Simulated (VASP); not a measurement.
# Ca2AsI (R-3m) in VASP: notebook

Ca2AsI is run at these levels: r2SCAN; tasks: single point.

All numbers are computed with VASP 6.6.1; they aren't measurements. Logs are shortened: lines on timing, memory, paths and dates and some standing lists are left out, and cuts for length are marked.

## 1. The cell of the first run

Symmetry: R-3m, No. 166, trigonal system. The conventional cell has a = 4.397 Å, b = 4.397 Å, c = 21.956 Å, α = 90.00°, β = 90.00°, γ = 120.00°. Ca (site symmetry 3m) has 3 As at 2.91 Å and 3 I at 3.39 Å and 3 Ca at 3.81 Å within 3.9 Å. Within 3.8 Å of As (site symmetry -3m) lie 6 Ca at 2.91 Å. Within 4.5 Å of I (site symmetry -3m) lie 6 Ca at 3.39 Å and 6 I at 4.40 Å and 6 As at 4.45 Å.

## 2. Single point, r2SCAN (strain +0.000 along x and y, -0.015 along z)

File POSCAR:

```
Ca2AsI
1.0
    2.1984991988      1.2693041043      7.3185500000
   -2.1984991988      1.2693041043      7.3185500000
    0.0000000000     -2.5386082085      7.3185500000
Ca As I
2 1 1
Direct
    0.2313000000      0.2313000000      0.2313000000
    0.7687000000      0.7687000000      0.7687000000
    0.5000000000      0.5000000000      0.5000000000
    0.0000000000      0.0000000000      0.0000000000
```

File INCAR.step1:

```
SYSTEM = Ca2AsI
  PREC = Accurate
  ENCUT = 520
  ISMEAR = 0
  SIGMA = 0.05
  LREAL = .False.
  LASPH = .True.
  NELM = 60
  NBANDS = 24
  GGA = PE
  ALGO = Normal
  EDIFF = 1E-4
  LWAVE = .True.
  LCHARG = .False.
```

File INCAR.step2:

```
SYSTEM = Ca2AsI
  PREC = Accurate
  ENCUT = 520
  EDIFF = 1E-6
  ISMEAR = 0
  SIGMA = 0.05
  LREAL = .False.
  LASPH = .True.
  NELM = 60
  ALGO = Normal
  ISIF = 2
  LWAVE = .False.
  LCHARG = .False.
  METAGGA = R2SCAN
  LMIXTAU = .True.
  NBANDS = 24
  ISTART = 1
```

File KPOINTS:

```
Automatic mesh
0
Gamma
  6 6 6
  0 0 0
```

Potentials or basis: VASP PAW PBE potentials, release 64 (Ca_sv, As, I).

The run is started by

```
$ cat potpaw_PBE.64/Ca_sv/POTCAR potpaw_PBE.64/As/POTCAR potpaw_PBE.64/I/POTCAR > POTCAR
$ cp INCAR.step1 INCAR
$ mpirun -np 1 vasp_std > vasp.out
$ cp INCAR.step2 INCAR
$ mpirun -np 1 vasp_std > vasp.out
```

OUTCAR:

```text
SYSTEM = Ca2AsI
   PREC = Accurate
   ENCUT = 520
   EDIFF = 1E-6
   ISMEAR = 0
   LREAL = .False.
   LASPH = .True.
   NELM = 60
   ISIF = 2
   METAGGA = R2SCAN
   ISTART = 1

 ion  position               nearest neighbor table
   1  0.231  0.231  0.231-   3 2.91   3 2.91   3 2.91
   2  0.769  0.769  0.769-   3 2.91   3 2.91   3 2.91
   3  0.500  0.500  0.500-   1 2.91   1 2.91   2 2.91   2 2.91   1 2.91   2 2.91
   4  0.000  0.000  0.000-

  LATTYP: Found a trigonal (rhomboedric) cell.
 ALAT       =     7.7463349875
 COS(alpha) =     0.8389020288

  Lattice vectors:

 A1 = (   2.1984991988,   1.2693041043,   7.3185500000)
 A2 = (  -2.1984991988,   1.2693041043,   7.3185500000)
 A3 = (   0.0000000000,  -2.5386082085,   7.3185500000)

Analysis of symmetry for initial positions (statically):
=====================================================================
 Subroutine PRICEL returns:
 Original cell was already a primitive cell.

 Routine SETGRP: Setting up the symmetry group for a
 trigonal (rhombohedral) supercell.

 Subroutine GETGRP returns: Found 12 space group operations
 (whereof 12 operations were pure point group operations)
 out of a pool of 12 trial point group operations.

The static configuration has the point symmetry D_3d.

Analysis of symmetry for dynamics (positions and initial velocities):
=====================================================================
 Subroutine PRICEL returns:
 Original cell was already a primitive cell.

 Routine SETGRP: Setting up the symmetry group for a
 trigonal (rhombohedral) supercell.

 Subroutine GETGRP returns: Found 12 space group operations
 (whereof 12 operations were pure point group operations)
 out of a pool of 12 trial point group operations.

The dynamic configuration has the point symmetry D_3d.

 Subroutine INISYM returns: Found 12 space group operations
 (whereof 12 operations are pure point group operations),
 and found     1 'primitive' translations

----------------------------------------------------------------------------------------

                                     Primitive cell

  volume of cell :     122.5373

  direct lattice vectors                    reciprocal lattice vectors
     2.198499199  1.269304104  7.318550000     0.227427875  0.131305545  0.045546363
[... 89 lines left out ...]
   NELM   =     60;   NELMIN=  2; NELMDL=  0     # of ELM steps
   EDIFF  = 0.1E-05   stopping-criterion for ELM
   LREAL  =      F    real-space projection
   EDIFFG = 0.1E-04   stopping-criterion for IOM
   NSW    =      0    number of steps for IOM
   IBRION =     -1    ionic relax: 0-MD 1-quasi-New 2-CG
   NFREE  =      0    steps in history (QN), initial steepest desc. (CG)
   ISIF   =      2    stress and relaxation
   ISYM   =      2    0-nonsym 1-usesym 2-fastsym
   POTIM  = 0.5000    time-step for ionic-motion
   TEBEG  =    0.0;   TEEND  =   0.0 temperature during run
   PSTRESS=    0.0 pullay stress
   NELECT =      32.0000    total number of electrons
   NUPDOWN=      -1.0000    fix difference up-down
   EMIN   =  10.00;   EMAX   =-10.00  energy-range for DOS
   EFERMI =   0.00;   METHOD = LEGACY
   ISMEAR =     0;   SIGMA  =   0.05  broadening in eV -4-tet -1-fermi 0-gaus
   EFERMI_NEDOS =   21; number of points for ismear=-14 and -15
   IALGO  =     38    algorithm
   IMIX   =      4    mixing-type and parameters
     AMIX     =   0.40;   BMIX     =  1.00
     AMIX_MAG =   1.60;   BMIX_MAG =  1.00
  volume/ion in A,a.u.               =      30.63       206.73
  Fermi-wavevector in a.u.,A,eV,Ry     =   1.046410  1.977429 14.898036  1.094975
  Thomas-Fermi vector in A             =   2.181247
   LORBIT       =      0    0 simple, 1 ext, 2 COOP (PROOUT), +10 PAW based schemes
   METAGGA = R2SCAN    functional components
   LHFCALC =     F    Hartree Fock is set to
   AEXX    =    0.0000 exact exchange contribution
   IVDW    =     0    specifies the selected vdW correction
   LEPSILON=     F    determine dielectric tensor
   LRPA    =     F    only Hartree local field effects (RPA)
 non-spin polarized calculation
 Gauss-broadening in eV      SIGMA  =   0.05
  energy-cutoff  :      520.00
  volume of cell :      122.54
 maximum number of plane-waves:      3318
 NGX is ok and might be reduce to    60
   NGX = 29   NGY = 29   NGZ = 29

 number of electron      31.9999999 magnetization

 Free energy of the ion-electron system (eV)
  ---------------------------------------------------
  ext. energy  EPLUGINS =         0.00000000
  ---------------------------------------------------
  free energy    TOTEN  =       -59.89038984 eV

  energy without entropy =      -59.89038984  energy(sigma->0) =      -59.89038984

 E-fermi :   3.3573     XC(G=0):  -9.1028

 val. band max:        3.1385150591   @ k =   0.0000   0.0000   0.0000
 cond. band min:       5.0240997621   @ k =   0.5000   0.5000   0.0000
 fundamental gap:      1.8855847031
 Fermi energy:         3.3573031262

 k-point     1 :       0.0000    0.0000    0.0000
  band No.  band energies     occupation
      1     -38.8991      2.00000
      2     -38.8885      2.00000
      3     -19.1458      2.00000
      4     -19.0462      2.00000
      5     -19.0111      2.00000
      6     -19.0111      2.00000
[... 637 lines left out ...]
     23       8.4539      0.00000
     24       8.6215      0.00000

 [... further k-points ...]

------------------------ aborting loop because EDIFF is reached ----------------------------------------

  FORCE on cell =-STRESS in cart. coord.  units (eV):
  Direction    XX          YY          ZZ          XY          YZ          ZX
  --------------------------------------------------------------------------------------
  -------------------------------------------------------------------------------------
  Total        0.2311232      0.2311232      0.8441429      0.0000000      0.0000000      0.0000000
  in kB        3.0219397      3.0219397     11.0371836      0.0000000      0.0000000      0.0000000
  external PRESSURE =       5.6936877 kB  Pullay stress =       0.0000000 kB

 VOLUME and BASIS-vectors are now :
 -----------------------------------------------------------------------------
  energy-cutoff  :      520.00
  volume of cell :      122.54
      direct lattice vectors                 reciprocal lattice vectors
     2.198499199  1.269304104  7.318550000     0.227427875  0.131305545  0.045546363
    -2.198499199  1.269304104  7.318550000    -0.227427875  0.131305545  0.045546363
     0.000000000 -2.538608208  7.318550000     0.000000000 -0.262611089  0.045546363

 POSITION                                       TOTAL-FORCE (eV/Angst)
 -----------------------------------------------------------------------------------
      0.00000      0.00000      5.07834         0.000000      0.000000      0.077642
      0.00000      0.00000     16.87731         0.000000     -0.000000     -0.077642
      0.00000      0.00000     10.97782         0.000000     -0.000000      0.000000
      0.00000      0.00000      0.00000         0.000000     -0.000000     -0.000000
 -----------------------------------------------------------------------------------
    total drift:                                0.000000     -0.000000      0.000000

  FREE ENERGIE OF THE ION-ELECTRON SYSTEM (eV)
  ---------------------------------------------------
  free  energy   TOTEN  =       -59.8903898353 eV

  energy  without entropy=      -59.8903898353  energy(sigma->0) =      -59.89038984
```

Run time: 11 min. Hardware: 1 thread of Intel Xeon Platinum 8488C (Sapphire Rapids), shared host; peak memory 0.59 GiB.

What came out:

| Quantity | Value |
| --- | --- |
| Free energy | -59.8904 eV |
| Pressure | 0.6 GPa |
| Largest force | 0.078 eV/Å |
| Band gap on the k mesh | 1.89 eV (least direct gap 2.19 eV) |

Forces in eV/Å, atoms in the order of the input:
```
Ca   0.000  0.000  0.078
Ca   0.000  0.000 -0.078
As   0.000  0.000  0.000
I    0.000  0.000  0.000
```

Stress tensor (GPa, compression positive):
```
0.30 0.00 0.00
0.00 0.30 0.00
0.00 0.00 1.10
```

Caveat: the cell differs from its parent crystal (strain +0.000 along x and y, -0.015 along z); the PAW data sets were made with another functional, which shifts forces and pressure a little; spin-orbit coupling is left out, which moves the levels of the heavy elements.

## 3. Single point, r2SCAN (strain -0.015 along x and y, +0.015 along z)

File POSCAR:

```
Ca2AsI
1.0
    2.1655217108      1.2502645427      7.5414500000
   -2.1655217108      1.2502645427      7.5414500000
    0.0000000000     -2.5005290854      7.5414500000
Ca As I
2 1 1
Direct
    0.2313000000      0.2313000000      0.2313000000
    0.7687000000      0.7687000000      0.7687000000
    0.5000000000      0.5000000000      0.5000000000
    0.0000000000      0.0000000000      0.0000000000
```

File INCAR.step1:

```
SYSTEM = Ca2AsI
PREC = Accurate
ENCUT = 520
ISMEAR = 0
SIGMA = 0.05
LREAL = .False.
LASPH = .True.
NELM = 60
NBANDS = 24
GGA = PE
ALGO = Normal
EDIFF = 1E-4
LWAVE = .True.
LCHARG = .False.
```

File INCAR.step2:

```
SYSTEM = Ca2AsI
PREC = Accurate
ENCUT = 520
EDIFF = 1E-6
ISMEAR = 0
SIGMA = 0.05
LREAL = .False.
LASPH = .True.
NELM = 60
ALGO = Normal
ISIF = 2
LWAVE = .False.
LCHARG = .True.
METAGGA = R2SCAN
LMIXTAU = .True.
LELF = .True.
LVHAR = .True.
NBANDS = 24
ISTART = 1
```

KPOINTS is that of step 2.

Potentials or basis: VASP PAW PBE potentials, release 64 (Ca_sv, As, I).

The run is started by

```
$ cat potpaw_PBE.64/Ca_sv/POTCAR potpaw_PBE.64/As/POTCAR potpaw_PBE.64/I/POTCAR > POTCAR
$ cp INCAR.step1 INCAR
$ mpirun -np 1 vasp_std > vasp.out
$ cp INCAR.step2 INCAR
$ mpirun -np 1 vasp_std > vasp.out
```

OUTCAR:

```text
SYSTEM = Ca2AsI
   PREC = Accurate
   ENCUT = 520
   EDIFF = 1E-6
   ISMEAR = 0
   LREAL = .False.
   LASPH = .True.
   NELM = 60
   ISIF = 2
   METAGGA = R2SCAN
   ISTART = 1

 ion  position               nearest neighbor table
   1  0.231  0.231  0.231-   3 2.90   3 2.90   3 2.90
   2  0.769  0.769  0.769-   3 2.90   3 2.90   3 2.90
   3  0.500  0.500  0.500-   1 2.90   1 2.90   2 2.90   2 2.90   1 2.90   2 2.90
   4  0.000  0.000  0.000-

  LATTYP: Found a trigonal (rhomboedric) cell.
 ALAT       =     7.9451943846
 COS(alpha) =     0.8514249018

  Lattice vectors:

 A1 = (   2.1655217108,   1.2502645427,   7.5414500000)
 A2 = (  -2.1655217108,   1.2502645427,   7.5414500000)
 A3 = (   0.0000000000,  -2.5005290854,   7.5414500000)

Analysis of symmetry for initial positions (statically):
=====================================================================
 Subroutine PRICEL returns:
 Original cell was already a primitive cell.

 Routine SETGRP: Setting up the symmetry group for a
 trigonal (rhombohedral) supercell.

[... 169 lines left out ...]

 E-fermi :   3.5556     XC(G=0):  -9.1006

 val. band max:        3.2430861266   @ k =   0.0000   0.0000   0.0000
 cond. band min:       5.0368537553   @ k =   0.5000   0.5000   0.0000
 fundamental gap:      1.7937676287
 Fermi energy:         3.5556331943

 k-point     1 :       0.0000    0.0000    0.0000
  band No.  band energies     occupation
      1     -38.8662      2.00000
      2     -38.8568      2.00000
      3     -19.1059      2.00000
      4     -19.0095      2.00000
      5     -18.9795      2.00000
      6     -18.9795      2.00000
[... 637 lines left out ...]
     23       8.5965      0.00000
     24       8.6800      0.00000

 [... further k-points ...]

------------------------ aborting loop because EDIFF is reached ----------------------------------------

  FORCE on cell =-STRESS in cart. coord.  units (eV):
  Direction    XX          YY          ZZ          XY          YZ          ZX
  --------------------------------------------------------------------------------------
  -------------------------------------------------------------------------------------
  Total        0.8449024      0.8449024     -0.0565672      0.0000000      0.0000000      0.0000000
  in kB       11.0496003     11.0496003     -0.7397839      0.0000000      0.0000000      0.0000000
  external PRESSURE =       7.1198056 kB  Pullay stress =       0.0000000 kB

 VOLUME and BASIS-vectors are now :
 -----------------------------------------------------------------------------
  energy-cutoff  :      520.00
  volume of cell :      122.51
      direct lattice vectors                 reciprocal lattice vectors
     2.165521711  1.250264543  7.541450000     0.230891243  0.133305121  0.044200165
    -2.165521711  1.250264543  7.541450000    -0.230891243  0.133305121  0.044200165
     0.000000000 -2.500529085  7.541450000     0.000000000 -0.266610243  0.044200165

 POSITION                                       TOTAL-FORCE (eV/Angst)
 -----------------------------------------------------------------------------------
      0.00000      0.00000      5.23301        -0.000000      0.000000      0.020539
      0.00000      0.00000     17.39134        -0.000000      0.000000     -0.020539
      0.00000      0.00000     11.31217         0.000000     -0.000000     -0.000000
      0.00000      0.00000      0.00000        -0.000000     -0.000000     -0.000000
 -----------------------------------------------------------------------------------
    total drift:                                0.000000     -0.000000      0.000000

  FREE ENERGIE OF THE ION-ELECTRON SYSTEM (eV)
  ---------------------------------------------------
  free  energy   TOTEN  =       -59.8863168570 eV

  energy  without entropy=      -59.8863168570  energy(sigma->0) =      -59.88631686
```

OUTCAR.step1:

```text
SYSTEM = Ca2AsI
   PREC = Accurate
   ENCUT = 520
   ISMEAR = 0
   LREAL = .False.
   LASPH = .True.
[... 877 lines left out ...]
      0.00000      0.00000     17.39134         0.000000     -0.000000     -0.026894
      0.00000      0.00000     11.31217         0.000000      0.000000      0.000000
      0.00000      0.00000      0.00000         0.000000      0.000000     -0.000000
 -----------------------------------------------------------------------------------
    total drift:                                0.000000     -0.000000      0.000000

  FREE ENERGIE OF THE ION-ELECTRON SYSTEM (eV)
  ---------------------------------------------------
  free  energy   TOTEN  =       -15.6775672177 eV

  energy  without entropy=      -15.6775672177  energy(sigma->0) =      -15.67756722
```

OSZICAR.step1:

```text
N       E                     dE             d eps       ncg     rms          rms(c)
DAV:   1     0.250542100124E+03    0.25054E+03   -0.14486E+04  1544   0.118E+03
DAV:   2     0.328302218993E+00   -0.25021E+03   -0.23940E+03  1776   0.323E+02
DAV:   3    -0.156493047537E+02   -0.15978E+02   -0.15783E+02  2568   0.672E+01
DAV:   4    -0.168155718637E+02   -0.11663E+01   -0.11625E+01  2552   0.153E+01
DAV:   5    -0.168538083718E+02   -0.38237E-01   -0.38235E-01  2216   0.202E+00    0.602E+00
DAV:   6    -0.159386665538E+02    0.91514E+00   -0.13740E+00  1968   0.563E+00    0.344E+00
DAV:   7    -0.156909969719E+02    0.24767E+00   -0.13130E+00  1936   0.517E+00    0.123E+00
DAV:   8    -0.156814394132E+02    0.95576E-02   -0.29687E-01  2040   0.257E+00    0.644E-01
DAV:   9    -0.156787414846E+02    0.26979E-02   -0.20722E-02  2416   0.711E-01    0.527E-01
DAV:  10    -0.156780269741E+02    0.71451E-03   -0.21969E-03  2112   0.258E-01    0.240E-01
DAV:  11    -0.156775879769E+02    0.43900E-03   -0.47327E-03  2096   0.316E-01    0.146E-01
DAV:  12    -0.156775672177E+02    0.20759E-04   -0.39182E-04  1792   0.140E-01
   1 F= -.15677567E+02 E0= -.15677567E+02  d E =-.177962E-12
```

Run time: 9.7 min. Hardware: 1 thread of Intel Xeon Platinum 8488C (Sapphire Rapids), shared host; peak memory 0.59 GiB.

What came out:

| Item | Value |
| --- | --- |
| Free energy | -59.8863 eV |
| Pressure | 0.7 GPa |
| Largest force | 0.021 eV/Å |
| Band gap on the k mesh | 1.79 eV (least direct gap 2.12 eV) |

Forces on the atoms (eV/Å):
```
Ca   0.000  0.000  0.021
Ca   0.000  0.000 -0.021
As   0.000  0.000  0.000
I    0.000  0.000  0.000
```

Stress tensor (GPa, compression positive):
```
 1.10  0.00  0.00
 0.00  1.10  0.00
 0.00  0.00 -0.07
```

Levels at points of the mesh, in eV from the valence-band top:
| k point | band 14 | band 15 | band 16 | band 17 | band 18 | band 19 |
| --- | --- | --- | --- | --- | --- | --- |
| (0.00, 0.00, 0.00) | -0.73 | 0.00 | 0.00 | 2.79 | 3.37 | 3.41 |
| (0.50, 0.00, 0.00) | -2.12 | -0.85 | -0.33 | 2.46 | 3.34 | 3.96 |
| (0.50, 0.50, 0.00) | -1.75 | -0.56 | -0.33 | 1.79 | 3.14 | 3.41 |
| (0.50, 0.50, 0.50) | -1.71 | -0.14 | -0.14 | 2.97 | 3.69 | 3.69 |

Caveat: the cell differs from its parent crystal (strain -0.015 along x and y, +0.015 along z); the PAW data sets were made with another functional, which shifts forces and pressure a little; spin-orbit coupling is left out, which moves the levels of the heavy elements.
